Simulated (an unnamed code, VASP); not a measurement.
# Te2Pd (Merenskyite): VASP beside the unnamed code, part 2 of 2

Wanted: the spread between two codes on one cell, functional and k mesh. The cell is taken from a series of VASP runs on this material, whose earlier steps may have relaxed, scaled or displaced it; both programs get it as it stands.

VASP 6.6.1 and the unnamed code.

So far: Starting point; the unnamed code: zone-centre phonons, PBEsol.

**3. VASP: zone-centre phonons, PBEsol**

Level of this step: PBEsol; plane waves and PAW (Te, Pd) (VASP).

The same cell, functional, mesh and smearing now go to VASP, with its own data sets and cutoff.

Lines of VASP's logs that name or quote its potential files are left out.

Input file INCAR:

```
SYSTEM = Te2Pd
PREC = Accurate
ENCUT = 450
EDIFF = 1E-08
NELM = 100
ISMEAR = 1
SIGMA = 0.15
LREAL = .FALSE.
ALGO = Normal
GGA = PS
NBANDS = 17
LORBIT = 11
LWAVE = .FALSE.
LCHARG = .FALSE.
KPAR = 2
IBRION = 8
ISIF = 2
```

Input file POSCAR:

```
Te2Pd
1.0
    4.0358525354      0.0000000000      0.0000000000
   -2.0179262677      3.4951508216      0.0000000000
    0.0000000000      0.0000000000      5.0868681994
Te Pd
2 1
Direct
    0.6666666667      0.3333333333      0.7333521134
    0.3333333333      0.6666666667      0.2666478866
    0.0000000000      0.0000000000      0.0000000000
```

Input file KPOINTS:

```
Automatic mesh
0
Gamma
10 10 8
0 0 0
```

The projector-augmented-wave data sets are Te and Pd (PBE family, release 64).

The run is started by

```bash
> mpirun -np 2 vasp_std
```

Numbers of over 12 decimals in the logs are rounded to 6 here.

The log of the run:

```text
[banner, memory and clock lines left out]
running    2 mpi-ranks, on    1 nodes
 distrk:  each k-point on    1 cores,    2 groups
 distr:  one band on    1 cores,    1 groups

 POSCAR found type information on POSCAR TePd
 POSCAR found :  2 types and       3 ions
|                                                                             |
|               ----> ADVICE to this user running VASP <----                  |
|                                                                             |
|     You enforced a specific xc type in the INCAR file but a different       |
|     [... a line on the potential file left out ...]
|     I HOPE YOU KNOW WHAT YOU ARE DOING!                                     |
|                                                                             |

 LDA part: xc-table for (Slater+PW92), standard interpolation
 POSCAR, INCAR and KPOINTS ok, starting setup
 FFT: planning ... GRIDC
 FFT: planning ... GRID_SOFT
 FFT: planning ... GRID
 WAVECAR not read
 entering main loop
       N       E                     dE             d eps       ncg     rms          rms(c)
DAV:   1     0.973276218240E+02    0.97328E+02   -0.84987E+03  3196   0.976E+02
DAV:   2    -0.105298823220E+02   -0.10786E+03   -0.10510E+03  3924   0.199E+02
DAV:   3    -0.143783903860E+02   -0.38485E+01   -0.38163E+01  3784   0.390E+01
DAV:   4    -0.144318799427E+02   -0.53490E-01   -0.53403E-01  4160   0.485E+00
DAV:   5    -0.144330753736E+02   -0.11954E-02   -0.11954E-02  4039   0.655E-01    0.121E+01
DAV:   6    -0.142631908250E+02    0.16988E+00   -0.18577E+00  3332   0.135E+01    0.766E+00
DAV:   7    -0.141647880496E+02    0.98403E-01   -0.68341E-01  3321   0.965E+00    0.383E+00
DAV:   8    -0.141248922636E+02    0.39896E-01   -0.13627E-01  3488   0.359E+00    0.911E-01
DAV:   9    -0.141243793118E+02    0.51295E-03   -0.57307E-03  3754   0.568E-01    0.537E-01
DAV:  10    -0.141240947396E+02    0.28457E-03   -0.16957E-03  3485   0.271E-01    0.868E-02
DAV:  11    -0.141240632737E+02    0.31466E-04   -0.23990E-04  3477   0.101E-01    0.298E-02
DAV:  12    -0.141240631084E+02    0.16530E-06   -0.14800E-05  4053   0.271E-02    0.192E-02
DAV:  13    -0.141240626822E+02    0.42618E-06   -0.39627E-06  3540   0.148E-02    0.883E-03
DAV:  14    -0.141240623538E+02    0.32841E-06   -0.91132E-07  3476   0.940E-03    0.297E-03
DAV:  15    -0.141240623372E+02    0.16580E-07   -0.66807E-08  3767   0.178E-03    0.125E-03
DAV:  16    -0.141240623566E+02   -0.19376E-07   -0.27166E-09  1827   0.535E-04    0.528E-04
DAV:  17    -0.141240623692E+02   -0.12646E-07   -0.19053E-09  1744   0.341E-04    0.454E-05
DAV:  18    -0.141240623698E+02   -0.51023E-09   -0.24158E-10  1729   0.979E-05
   1 F= -.14124062E+02 E0= -.14123472E+02  d E =-.177171E-02
 Linear response reoptimize wavefunctions to high precision
DAV:   1    -0.141240623691E+02    0.62369E-09   -0.52181E-11  1761   0.658E-05
DAV:   2    -0.141240623691E+02    0.12960E-10   -0.59690E-12  1689   0.186E-05
 Linear response DOF=           4
 Linear response progress:
  Degree of freedom:   1/  4
       N       E                     dE             d eps       ncg     rms          rms(c)
RMM:   1    -0.436648442407E-01   -0.43665E-01    0.34149E-02 33747   0.106E+00
RMM:   2    -0.428938815555E-01    0.77096E-03   -0.14587E-03 21465   0.226E-01    0.810E-02
RMM:   3    -0.428218809983E-01    0.72001E-04   -0.50027E-05 22620   0.463E-02    0.530E-02
RMM:   4    -0.427653157120E-01    0.56565E-04   -0.15242E-05 23503   0.244E-02    0.736E-03
RMM:   5    -0.427663407162E-01   -0.10250E-05   -0.47454E-07 23860   0.460E-03    0.409E-03
RMM:   6    -0.427675933483E-01   -0.12526E-05   -0.25271E-07 24004   0.189E-03    0.962E-04
RMM:   7    -0.427671074729E-01    0.48588E-06   -0.74408E-08 24516   0.387E-04    0.418E-04
RMM:   8    -0.427668060301E-01    0.30144E-06    0.22235E-08 24469   0.164E-04    0.809E-05
RMM:   9    -0.427667461019E-01    0.59928E-07    0.25113E-09 24574   0.841E-05    0.316E-05
RMM:  10    -0.427667046324E-01    0.41469E-07    0.62820E-09 24748   0.483E-05    0.571E-06
RMM:  11    -0.427667100342E-01   -0.54018E-08   -0.58073E-09 25794   0.349E-05    0.150E-06
 first order change of Fermi-energy  -0.10078E-04
 force on displaced ion       1 direction 1 :  -3.397  -0.001   0.000
 Linear response progress:
  Degree of freedom:   2/  4
       N       E                     dE             d eps       ncg     rms          rms(c)
RMM:   1    -0.545640228671E-01   -0.54564E-01    0.37972E-02  7674   0.106E+00
RMM:   2    -0.527760317538E-01    0.17880E-02   -0.16229E-03  4990   0.237E-01    0.124E-01
RMM:   3    -0.526982201356E-01    0.77812E-04   -0.25192E-04  5296   0.101E-01    0.880E-02
RMM:   4    -0.526095841939E-01    0.88636E-04   -0.81262E-05  5282   0.579E-02    0.582E-02
RMM:   5    -0.525416934696E-01    0.67891E-04   -0.15594E-05  5408   0.252E-02    0.888E-03
RMM:   6    -0.525453684016E-01   -0.36749E-05   -0.66077E-07  5526   0.375E-03    0.586E-03
RMM:   7    -0.525461801401E-01   -0.81174E-06   -0.29211E-07  5498   0.220E-03    0.101E-03
RMM:   8    -0.525452805081E-01    0.89963E-06    0.33836E-08  5600   0.769E-04    0.545E-04
RMM:   9    -0.525447720064E-01    0.50850E-06   -0.38440E-08  5695   0.174E-04    0.102E-04
RMM:  10    -0.525448314969E-01   -0.59490E-07   -0.33387E-08  5791   0.768E-05    0.427E-05
RMM:  11    -0.525447951210E-01    0.36376E-07   -0.20712E-08  5717   0.571E-05    0.128E-05
RMM:  12    -0.525447976223E-01   -0.25013E-08   -0.24340E-08  6085   0.421E-05    0.611E-06
 first order change of Fermi-energy   0.46878E+00
 force on displaced ion       1 direction 3 :   0.000  -0.000  -6.335
 Linear response progress:
  Degree of freedom:   3/  4
       N       E                     dE             d eps       ncg     rms          rms(c)
RMM:   1    -0.260694087104E+00   -0.26069E+00   -0.26736E-01 12868   0.337E+00
RMM:   2    -0.256527053089E+00    0.41670E-02   -0.60689E-03 11590   0.490E-01    0.150E-01
RMM:   3    -0.256726555992E+00   -0.19950E-03   -0.16493E-04 12487   0.911E-02    0.910E-02
RMM:   4    -0.257310804385E+00   -0.58425E-03   -0.30261E-04 12781   0.999E-02    0.142E-02
RMM:   5    -0.257241492374E+00    0.69312E-04   -0.92186E-06 13029   0.204E-02    0.774E-03
RMM:   6    -0.257229866720E+00    0.11626E-04   -0.24967E-06 13018   0.878E-03    0.140E-03
RMM:   7    -0.257221997618E+00    0.78691E-05   -0.47104E-07 13200   0.319E-03    0.119E-03
RMM:   8    -0.257214055315E+00    0.79423E-05   -0.28138E-07 13450   0.893E-04    0.579E-04
RMM:   9    -0.257208328276E+00    0.57270E-05   -0.10396E-07 13112   0.116E-03    0.106E-04
RMM:  10    -0.257208429216E+00   -0.10094E-06   -0.17647E-07 13536   0.302E-04    0.367E-05
RMM:  11    -0.257208496005E+00   -0.66789E-07   -0.38199E-08 13807   0.117E-04    0.159E-05
RMM:  12    -0.257208566348E+00   -0.70344E-07   -0.37350E-08 14169   0.948E-05    0.152E-06
RMM:  13    -0.257208571543E+00   -0.51946E-08   -0.21124E-08 13988   0.773E-05    0.646E-07
 first order change of Fermi-energy  -0.55183E-04
 force on displaced ion       3 direction 1 :  -9.447   0.000   0.000
 Linear response progress:
  Degree of freedom:   4/  4
       N       E                     dE             d eps       ncg     rms          rms(c)
RMM:   1    -0.268148803210E+00   -0.26815E+00   -0.27138E-01  5455   0.337E+00
RMM:   2    -0.263778494966E+00    0.43703E-02   -0.61399E-03  4805   0.512E-01    0.160E-01
RMM:   3    -0.263863615554E+00   -0.85121E-04   -0.22275E-04  5164   0.104E-01    0.937E-02
RMM:   4    -0.264299310914E+00   -0.43570E-03   -0.37624E-04  5222   0.107E-01    0.170E-02
RMM:   5    -0.264223359694E+00    0.75951E-04   -0.27943E-05  5241   0.316E-02    0.795E-03
RMM:   6    -0.264238973557E+00   -0.15614E-04   -0.71998E-07  5409   0.622E-03    0.204E-03
RMM:   7    -0.264231241684E+00    0.77319E-05   -0.20999E-07  5467   0.261E-03    0.132E-03
RMM:   8    -0.264221163230E+00    0.10078E-04   -0.58660E-08  5484   0.103E-03    0.591E-04
RMM:   9    -0.264213596938E+00    0.75663E-05   -0.15365E-08  5459   0.720E-04    0.920E-05
RMM:  10    -0.264214215821E+00   -0.61888E-06   -0.39114E-08  5519   0.264E-04    0.449E-05
RMM:  11    -0.264213686955E+00    0.52887E-06   -0.11708E-07  5613   0.117E-04    0.812E-06
RMM:  12    -0.264213631088E+00    0.55868E-07   -0.21702E-08  5918   0.805E-05    0.998E-06
RMM:  13    -0.264213692052E+00   -0.60964E-07   -0.13119E-08  5719   0.700E-05    0.328E-06
RMM:  14    -0.264213720454E+00   -0.28402E-07   -0.12171E-08  5736   0.653E-05    0.813E-07
RMM:  15    -0.264213722713E+00   -0.22594E-08   -0.99494E-09  4504   0.620E-05    0.284E-07
 first order change of Fermi-energy  -0.21197E-03
 force on displaced ion       3 direction 3 :   0.000   0.000  -8.189
 Linear response finished
```

Parts of OUTCAR (step 3):

```text
ion  position               nearest neighbor table
   1  0.667  0.333  0.733-   3 2.70   3 2.70   3 2.70   2 3.33   2 3.33   2 3.33   2 3.58   2 3.58
                             2 3.58
   2  0.333  0.667  0.267-   3 2.70   3 2.70   3 2.70   1 3.33   1 3.33   1 3.33   1 3.58   1 3.58
                             1 3.58
   3  0.000  0.000  0.000-   1 2.70   2 2.70   1 2.70   2 2.70   1 2.70   2 2.70

  LATTYP: Found a hexagonal cell.
 ALAT       =     4.0358525354
 C/A-ratio  =     1.2604197390

 Subroutine GETGRP returns: Found 12 space group operations
 (whereof 12 operations were pure point group operations)

The static configuration has the point symmetry D_3d.

 Found     94 irreducible k-points:

   k-points           NKPTS =     94   k-points in BZ     NKDIM =     94   number of bands    NBANDS=     17

   dimension x,y,z NGX =    28 NGY =   28 NGZ =   36
   dimension x,y,z NGXF=    56 NGYF=   56 NGZF=   72

   ENCUT  =  450.0 eV  33.07 Ry    5.75 a.u.   6.98  6.98  8.80*2*pi/ulx,y,z

   NELECT =      22.0000    total number of electrons

 k-points in reciprocal lattice and weights: Automatic mesh
   0.00000000  0.00000000  0.00000000       0.001
   0.10000000  0.00000000  0.00000000       0.007
   0.20000000  0.00000000  0.00000000       0.007
   0.30000000  0.00000000  0.00000000       0.007
   0.40000000  0.00000000  0.00000000       0.007
   0.50000000  0.00000000  0.00000000       0.004
   0.10000000  0.10000000  0.00000000       0.007
   0.20000000  0.10000000  0.00000000       0.015
   0.30000000  0.10000000  0.00000000       0.015
[...]
0.40000000  0.20000000  0.50000000       0.007
   0.30000000  0.30000000  0.50000000       0.007

 average (electrostatic) potential at core
       1 -86.4201       2 -86.4201       3 -72.8252

  Total       -0.0025071     -0.0025071      0.0041126      0.0000000      0.0000000     -0.0000000
  in kB       -0.0559799     -0.0559799      0.0918287      0.0000000      0.0000000     -0.0000000
  external PRESSURE =      -0.0067104 kB  Pullay stress =       0.0000000 kB

  energy-cutoff  :      450.00
  volume of cell :       71.75
      direct lattice vectors                 reciprocal lattice vectors
     4.035852535  0.000000000  0.000000000     0.247779123  0.143055343  0.000000000
    -2.017926268  3.495150822  0.000000000     0.000000000  0.286110686  0.000000000
     0.000000000  0.000000000  5.086868199     0.000000000  0.000000000  0.196584610

 POSITION                                       TOTAL-FORCE (eV/Angst)
 -----------------------------------------------------------------------------------
      2.01793      1.16505      3.73047         0.000000      0.000000     -0.001228
     -0.00000      2.33010      1.35640        -0.000000      0.000000      0.001228
      0.00000      0.00000      0.00000        -0.000000      0.000000      0.000000
 -----------------------------------------------------------------------------------
    total drift:                               -0.000000     -0.000000      0.000000

 Eigenvectors and eigenvalues of the dynamical matrix
 ----------------------------------------------------

   1 f  =    5.544913 THz    34.839715 2PiTHz  184.958386 cm-1    22.931907 meV
             X         Y         Z           dx          dy          dz
      2.017926  1.165050  3.730466    -0.000008   -0.383640    0.000000
     -0.000000  2.330101  1.356403    -0.000008   -0.383640   -0.000000
      0.000000  0.000000  0.000000     0.000018    0.840024    0.000000

   2 f  =    5.544913 THz    34.839715 2PiTHz  184.958386 cm-1    22.931907 meV
             X         Y         Z           dx          dy          dz
      2.017926  1.165050  3.730466    -0.383640    0.000008    0.000000
     -0.000000  2.330101  1.356403    -0.383640    0.000008   -0.000000
      0.000000  0.000000  0.000000     0.840024   -0.000018    0.000000

   3 f  =    5.163214 THz    32.441432 2PiTHz  172.226289 cm-1    21.353329 meV
             X         Y         Z           dx          dy          dz
      2.017926  1.165050  3.730466     0.000000   -0.000000   -0.383774
     -0.000000  2.330101  1.356403     0.000000   -0.000000   -0.383774
      0.000000  0.000000  0.000000     0.000000    0.000000    0.839902

   4 f  =    4.051528 THz    25.456501 2PiTHz  135.144429 cm-1    16.755766 meV
             X         Y         Z           dx          dy          dz
      2.017926  1.165050  3.730466    -0.000000    0.000000   -0.707107
     -0.000000  2.330101  1.356403    -0.000000   -0.000000    0.707107
      0.000000  0.000000  0.000000    -0.000000    0.000000    0.000000

   5 f  =    1.990636 THz    12.507534 2PiTHz   66.400466 cm-1     8.232605 meV
             X         Y         Z           dx          dy          dz
      2.017926  1.165050  3.730466    -0.000008   -0.707107   -0.000000
     -0.000000  2.330101  1.356403     0.000008    0.707107    0.000000
      0.000000  0.000000  0.000000     0.000000    0.000000    0.000000

   6 f  =    1.990636 THz    12.507534 2PiTHz   66.400466 cm-1     8.232605 meV
             X         Y         Z           dx          dy          dz
      2.017926  1.165050  3.730466    -0.707107    0.000008   -0.000000
     -0.000000  2.330101  1.356403     0.707107   -0.000008    0.000000
      0.000000  0.000000  0.000000     0.000000    0.000000    0.000000

   7 f/i=    0.000445 THz     0.002795 2PiTHz    0.014841 cm-1     0.001840 meV
             X         Y         Z           dx          dy          dz
      2.017926  1.165050  3.730466    -0.008360    0.593928   -0.000000
     -0.000000  2.330101  1.356403    -0.008360    0.593928   -0.000000
      0.000000  0.000000  0.000000    -0.007636    0.542496    0.000000

   8 f/i=    0.000445 THz     0.002795 2PiTHz    0.014841 cm-1     0.001840 meV
             X         Y         Z           dx          dy          dz
      2.017926  1.165050  3.730466    -0.593928   -0.008360    0.000000
     -0.000000  2.330101  1.356403    -0.593928   -0.008360   -0.000000
      0.000000  0.000000  0.000000    -0.542496   -0.007636    0.000000

   9 f/i=    0.001575 THz     0.009897 2PiTHz    0.052542 cm-1     0.006514 meV
             X         Y         Z           dx          dy          dz
      2.017926  1.165050  3.730466     0.000000    0.000000    0.593900
     -0.000000  2.330101  1.356403    -0.000000    0.000000    0.593900
      0.000000  0.000000  0.000000     0.000000    0.000000    0.542738

 ELASTIC MODULI CONTR FROM IONIC RELAXATION (kBar)
 Direction    XX          YY          ZZ          XY          YZ          ZX
 --------------------------------------------------------------------------------
 XX        -494.0816    -32.5024   -235.4605      0.0000    330.8347     -0.0000
 YY         -32.5024   -494.0816   -235.4605      0.0000   -330.8347     -0.0000
 ZZ        -235.4605   -235.4605   -210.5710      0.0000      0.0000     -0.0000
 XY           0.0000      0.0000      0.0000   -230.7896     -0.0000    243.6395
 YZ         330.8347   -330.8347      0.0000     -0.0000   -474.2485      0.0000
 ZX          -0.0000     -0.0000     -0.0000    243.6395      0.0000   -257.2048
 --------------------------------------------------------------------------------
```

**4. Differences**

Known differences besides the potentials themselves: the data sets hold 50 valence electrons in the unnamed code (default PAW (the set named soft_2) files) and 22 in VASP; the cutoff is 420 eV in the unnamed code and 450 eV in VASP; the unnamed code makes its cores anew for this functional, VASP keeps those of its PBE data sets; VASP leaves aspherical gradient terms in its spheres out (LASPH is not set), the unnamed code keeps them. Total energies have different zeros and are not compared.

The two programs side by side:

| quantity | unnamed code | VASP | difference |
| --- | --- | --- | --- |
| optical mode 1 to 2 (cm⁻¹) | 66.4 | 66.4 | -0.02 % |
| optical mode 3 (cm⁻¹) | 134.5 | 135.1 | -0.46 % |
| optical mode 4 (cm⁻¹) | 172.5 | 172.2 | +0.14 % |
| optical mode 5 to 6 (cm⁻¹) | 185.1 | 185.0 | +0.08 % |

Modes are paired by rising frequency and degeneracy, not by their patterns, so a pair may still set unlike modes beside each other.

**5. Results**

| Quantity | Value |
| --- | --- |
| r.m.s. difference of the optical zone-centre modes, each program's sorted by frequency (zone-centre phonons, PBEsol) | 0.29 cm⁻¹ |

What this shows: The r.m.s. difference of the optical zone-centre modes, each program's sorted by frequency is 0.29 cm⁻¹ (zone-centre phonons, PBEsol). 1 further run of this series is not shown here. Such differences can come from data sets, numerical settings and the points named under the comparisons, not from the functional's error against experiment.

[Lines on the potential files, build, host, timing and source positions are cut from VASP's logs without a mark.]

[Logs are printed without paths, hosts, clocks, repeated set-up lines and the standing remarks that a program may print on its own settings, such as how far it seeks lower states.]

[Hosts, paths, dates, database ids (printed as entryN), source tags and the programs' standing remarks are cut or masked in the printed files.]
